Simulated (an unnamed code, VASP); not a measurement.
# Cu2O (Cuprite) in two plane-wave programs, part 2 of 2

One calculation is typed for both programs; each brings its own data sets and cutoff. How far apart do they land? The cell is taken from a series of VASP runs on this material, whose earlier steps may have relaxed, scaled or displaced it; both programs get it as it stands.

VASP 6.6.1 and the unnamed code.

So far: Starting point; VASP: band structure, r2SCAN; the unnamed code: band structure, r2SCAN.

## 4. Comparison

Known differences besides the potentials themselves: VASP keeps PBE cores, the unnamed code makes them for the functional; the data sets hold 88 valence electrons in the unnamed code (default PAW (the set named soft_2) files) and 56 in VASP; the cutoff is 500 eV in the unnamed code and 520 eV in VASP. Total energies have different zeros and are not compared.

The two programs side by side:

| quantity | unnamed code | VASP | difference |
| --- | --- | --- | --- |
| pressure (GPa) | -1.21 | 0.01 | -1.22 |
| pressure without the unnamed code's Pulay correction (GPa) | -1.34 | 0.01 | -1.35 |
| gap over the path points (eV) | 0.771 | 0.765 | +0.006 |

Levels at points of the path, from each program's valence-band top (eV; 4 filled, then empty):

```csv
k (reciprocal lattice),unnamed code,VASP
0.000 0.000 0.000,-1.64 0.00 0.00 0.00 0.77 1.48 1.48,-1.65 0.00 0.00 0.00 0.77 1.51 1.51
0.000 0.100 0.000,-1.65 -0.40 -0.02 -0.02 0.86 1.64 1.91,-1.66 -0.39 -0.02 -0.02 0.85 1.67 1.93
0.000 0.200 0.000,-1.68 -1.06 -0.10 -0.10 1.12 2.09 2.58,-1.68 -1.05 -0.10 -0.10 1.12 2.11 2.60
0.000 0.300 0.000,-1.55 -1.55 -0.20 -0.20 1.52 2.74 2.97,-1.55 -1.55 -0.20 -0.20 1.52 2.77 2.99
0.000 0.433 0.000,-1.33 -1.33 -0.35 -0.35 2.18 2.80 3.86,-1.32 -1.32 -0.35 -0.35 2.19 2.81 3.89
0.000 0.500 0.000,-1.29 -1.29 -0.37 -0.37 2.51 2.51 4.51,-1.28 -1.28 -0.38 -0.38 2.53 2.53 4.54
0.100 0.500 0.000,-1.30 -1.30 -0.41 -0.41 2.54 2.54 4.43,-1.29 -1.29 -0.41 -0.41 2.55 2.55 4.46
0.200 0.500 0.000,-1.33 -1.33 -0.48 -0.48 2.54 2.54 4.27,-1.32 -1.32 -0.49 -0.49 2.56 2.56 4.29
0.333 0.500 0.000,-1.33 -1.33 -0.59 -0.59 2.38 2.38 4.15,-1.33 -1.33 -0.59 -0.59 2.39 2.39 4.17
0.433 0.500 0.000,-1.31 -1.31 -0.64 -0.64 2.23 2.23 4.14,-1.30 -1.30 -0.65 -0.65 2.24 2.24 4.16
```

Among the levels compared at these points, filled levels agree within 21 meV and empty ones within 31 meV. The unnamed code's pressure holds a Pulay correction of 0.13 GPa; VASP's holds none.

## 5. Further runs

Further runs change the set-up of one program: the unnamed code's method, potentials or start, or VASP's data sets, cutoff or form of LDA. The table gives the unnamed code less VASP for each quantity, since a change that brings one quantity closer may part another.

| run | pressure (GPa) | gap over the path points (eV) | pressure without the unnamed code's Pulay correction (GPa) |
| --- | --- | --- | --- |
| as above | -1.2 | 0.0059 | -1.3 |
| cores kept as stored | -1.2 | 0.0065 | -1.4 |
| unnamed code's larger PAW set (cutoff 1050 eV) | -1.1 | 0.0027 | -1.2 |
| norm-conserving potentials (cutoff 1450 eV) | -1.00 | -0.043 |  |

Wall times of the further runs, in the table's order: the unnamed code 2.8 s, the unnamed code 8.6 s and the unnamed code 12 s, on 4 threads of Arm Neoverse V2, shared host.

## 6. VASP: single point, r2SCAN

With cell and atoms fixed, the geometry can't cause a difference; cores, projectors, grids and the points listed under the comparison can.

File INCAR:

```
SYSTEM = Cu2O
PREC = Accurate
ENCUT = 520
EDIFF = 1E-06
NELM = 100
ISMEAR = 0
SIGMA = 0.05
LREAL = .FALSE.
ALGO = Normal
METAGGA = R2SCAN
LASPH = .TRUE.
NBANDS = 76
LORBIT = 11
LWAVE = .FALSE.
LCHARG = .FALSE.
KPAR = 4
LOPTICS = .TRUE.
NEDOS = 1500
CSHIFT = 0.1
```

File POSCAR:

```
Cu2O
1.0
    4.2600000000      0.0000000000      0.0000000000
    0.0000000000      4.2600000000      0.0000000000
    0.0000000000      0.0000000000      4.2600000000
Cu O
4 2
Direct
    0.2500000000      0.2500000000      0.2500000000
    0.2500000000      0.7500000000      0.7500000000
    0.7500000000      0.7500000000      0.2500000000
    0.7500000000      0.2500000000      0.7500000000
    0.0000000000      0.0000000000      0.0000000000
    0.5000000000      0.5000000000      0.5000000000
```

File KPOINTS:

```
Automatic mesh
0
Gamma
8 8 8
0 0 0
```

PAW data sets: Cu and O (PBE family, release 64).

Run with:

```console
$ mpirun -np 4 vasp_std
```

Numbers of over 12 decimals in the logs are rounded to 6 here.

The program printed:

```text
[banner, memory and clock lines left out]
running    4 mpi-ranks, on    1 nodes
[...]
[... a notice as in an earlier step ...]

 LDA part: xc-table for (None), standard interpolation
 POSCAR, INCAR and KPOINTS ok, starting setup
[...]
entering main loop
       N       E                     dE             d eps       ncg     rms          rms(c)
DAV:   1     0.535693797607E+03    0.53569E+03   -0.18721E+04  6744   0.118E+03
DAV:   2     0.459486662453E+02   -0.48975E+03   -0.41784E+03  5320   0.293E+02
DAV:   3    -0.694394932442E+02   -0.11539E+03   -0.10230E+03  5680   0.123E+02
DAV:   4    -0.757135717328E+02   -0.62741E+01   -0.61941E+01  6212   0.351E+01
[...]
DAV:  14    -0.582092567275E+02    0.63645E-05   -0.32181E-05  7580   0.329E-02    0.293E-03
DAV:  15    -0.582092555480E+02    0.11795E-05   -0.13922E-06  5652   0.596E-03    0.160E-03
DAV:  16    -0.582092553905E+02    0.15750E-06   -0.11464E-07  3060   0.463E-03
   1 F= -.58209255E+02 E0= -.58209255E+02  d E =-.276886E-13
 optical routines
 imaginary and real dielectric function
 direction            1
 direction            2
 direction            3
```

Hardware: 4 MPI ranks of AMD EPYC 9R45 (Zen 5), shared host.

OUTCAR, selected parts (step 6):

```text
  Total       -0.0361818     -0.0361818     -0.0361818     -0.0000000      0.0000000     -0.0000000
  in kB       -0.7498461     -0.7498461     -0.7498461     -0.0000000      0.0000000     -0.0000000
  external PRESSURE =      -0.7498461 kB  Pullay stress =       0.0000000 kB

 POSITION                                       TOTAL-FORCE (eV/Angst)
 -----------------------------------------------------------------------------------
      1.06500      1.06500      1.06500         0.000000      0.000000     -0.000000
      1.06500      3.19500      3.19500        -0.000000      0.000000      0.000000
      3.19500      3.19500      1.06500         0.000000     -0.000000      0.000000
      3.19500      1.06500      3.19500        -0.000000      0.000000      0.000000
      0.00000      0.00000      0.00000         0.000000     -0.000000      0.000000
      2.13000      2.13000      2.13000         0.000000     -0.000000      0.000000
 -----------------------------------------------------------------------------------
    total drift:                               -0.000000      0.000000      0.000000

  FREE ENERGIE OF THE ION-ELECTRON SYSTEM (eV)
  ---------------------------------------------------
  free  energy   TOTEN  =       -58.2092553905 eV

  energy  without entropy=      -58.2092553905  energy(sigma->0) =      -58.20925539

[... 1 part as in an earlier step ...]

[... 2 further parts left out ...]
[key lines of the parts left out:]
E-fermi :   4.8306
```

The gap is read on the k-mesh alone, so it is an upper bound where the band edges lie off the mesh. With so small a gap the low-energy part of the spectrum hangs on the few k-points near the gap and is not converged.

## 7. The unnamed code: single point, r2SCAN

The same cell, functional, mesh and smearing now go to the unnamed code, which takes its cutoff from its data sets.

The cell is taken from a series of VASP runs on this material, whose earlier steps may have relaxed, scaled or displaced it; both programs get it as it stands.

File input.yaml:

```yaml
crystal:
  lattice:
    - [4.26, 0.0, 0.0]
    - [0.0, 4.26, 0.0]
    - [0.0, 0.0, 4.26]
  atoms:
    - { symbol: Cu, position: [0.25, 0.25, 0.25] }
    - { symbol: Cu, position: [0.25, 0.75, 0.75] }
    - { symbol: Cu, position: [0.75, 0.75, 0.25] }
    - { symbol: Cu, position: [0.75, 0.25, 0.75] }
    - { symbol: O, position: [0.0, 0.0, 0.0] }
    - { symbol: O, position: [0.5, 0.5, 0.5] }
hamiltonian:
  xc: r2scan
  pseudopotentials: { kind: paw }
kpoints:
  mp_grid: { grid: [8, 8, 8] }
scf:
  occupations: { method: gaussian, width: 0.05 }
  n_extra_bands: 5
output:
  forces: true
  stress: true
  eigenvalues: true
```

Run with:

```console
$ dft run input.yaml --threads 4 --pin off --max-ram 9216MiB --backend cpu --events-out ev --progress --plain --runs-dir out
```

The program printed:

```text
[...]
Crystal: 6 atoms, lattice volume = 77.309 Å³
Basis set: ecut = 500 eV, 1935 PW (Γ), exchange–correlation on 128×128×128 points (64 copies of the dense FFT grid, shifted against one another)
Bands: 49, of which v1, the nominal top of the filled ones, is band 44 counted from 1 (43 counted from 0)
Symmetry: 48 space group operations
[...]
k-points: 35 of 512
[...]
k-point 0: bands = [... 40 lower, 9.1598, 10.8021, 10.8021, 10.8021, 11.5730, 12.2843, 12.2843, 19.2334, ... 1 higher]
  k-point 1: bands = [... 40 lower, 9.1434, 10.2410, 10.7643, 10.7643, 11.7107, 12.5335, 12.8835, 18.8893, ... 1 higher]
  k-point 2: bands = [... 40 lower, 9.1590, 9.4411, 10.6572, 10.6572, 12.1045, 13.1967, 13.6316, 18.1405, ... 1 higher]
  k-point 34: bands = [... 40 lower, 9.8876, 10.2050, 10.2050, 10.2050, 13.5164, 13.5164, 13.5164, 16.0457, ... 1 higher]
[key lines of the parts left out:]
SCF converged after 9 iterations
Free energy (F): -27659.838755 eV
Fermi energy:    11.189306 eV
P = ⅓ Tr σ = -1.2505 GPa (-12.505 kbar)
```

The job ended after 4.2 s (4 threads of Arm Neoverse V2, shared host; peak memory 0.59 GiB; 16 s of CPU time).

The run ends at a pressure of -1.25 GPa.

## 8. Differences

Both answers:

```
                                        quantity  unnamed  VASP  difference
                                  pressure (GPa)   -1.25  -0.07       -1.18
pressure without the unnamed code's Pulay correction (GPa)   -1.38  -0.07       -1.30
                          gap on the k mesh (eV)   0.771  0.765      +0.006
```

A gap on the mesh is an upper bound, since the band edges may lie between its points. The unnamed code's pressure holds a Pulay correction of 0.13 GPa; VASP's holds none.

## 9. Further runs

Further runs change the set-up of one program: the unnamed code's method, potentials or start, or VASP's data sets, cutoff or form of LDA. The table gives the unnamed code less VASP for each quantity, since a change that brings one quantity closer may part another.

```
                                        run  pressure (GPa)  gap on the k mesh (eV)  pressure without the unnamed code's Pulay correction (GPa)
                                   as above            -1.2                  0.0058                                              -1.3
                       cores kept as stored            -1.2                  0.0063                                              -1.3
  unnamed's larger PAW set (cutoff 1050 eV)            -1.1                  0.0026                                              -1.1
norm-conserving potentials (cutoff 1450 eV)           -0.95                  -0.044
```

Wall times of the further runs, in the table's order: the unnamed code 4.1 s, the unnamed code 14 s and the unnamed code 21 s, on 4 threads of Arm Neoverse V2, shared host.

## 10. Summary of results

```json
{
 "difference in pressure (band structure, r2SCAN)": "-1.2 GPa",
 "difference in pressure (single point, r2SCAN)": "-1.2 GPa"
}
```

In words: The difference in pressure is -1.2 GPa (band structure, r2SCAN), beyond the 1 GPa picked in this series as the mark of a large difference. Band structure, r2SCAN, the unnamed code's larger PAW set (cutoff 1050 eV): the difference in gap over the path points goes from 0.0059 to 0.0027 eV. Band structure, r2SCAN, norm-conserving potentials (cutoff 1450 eV): the difference in gap over the path points goes from 0.0059 to -0.043 eV. Single point, r2SCAN, the unnamed code's larger PAW set (cutoff 1050 eV): the difference in gap on the k mesh goes from 0.0058 to 0.0026 eV. Single point, r2SCAN, norm-conserving potentials (cutoff 1450 eV): the difference in gap on the k mesh goes from 0.0058 to -0.044 eV. How closely two codes agree says nothing of how well the functional describes the real material.

[Lines on the potential files, build, host, timing and source positions are cut from VASP's logs without a mark.]

[Logs are printed without paths, hosts, clocks, repeated set-up lines and the standing remarks that a program may print on its own settings, such as how far it seeks lower states.]

[Hosts, paths, dates, database ids (printed as entryN), source tags and the programs' standing remarks are cut or masked in the printed files.]
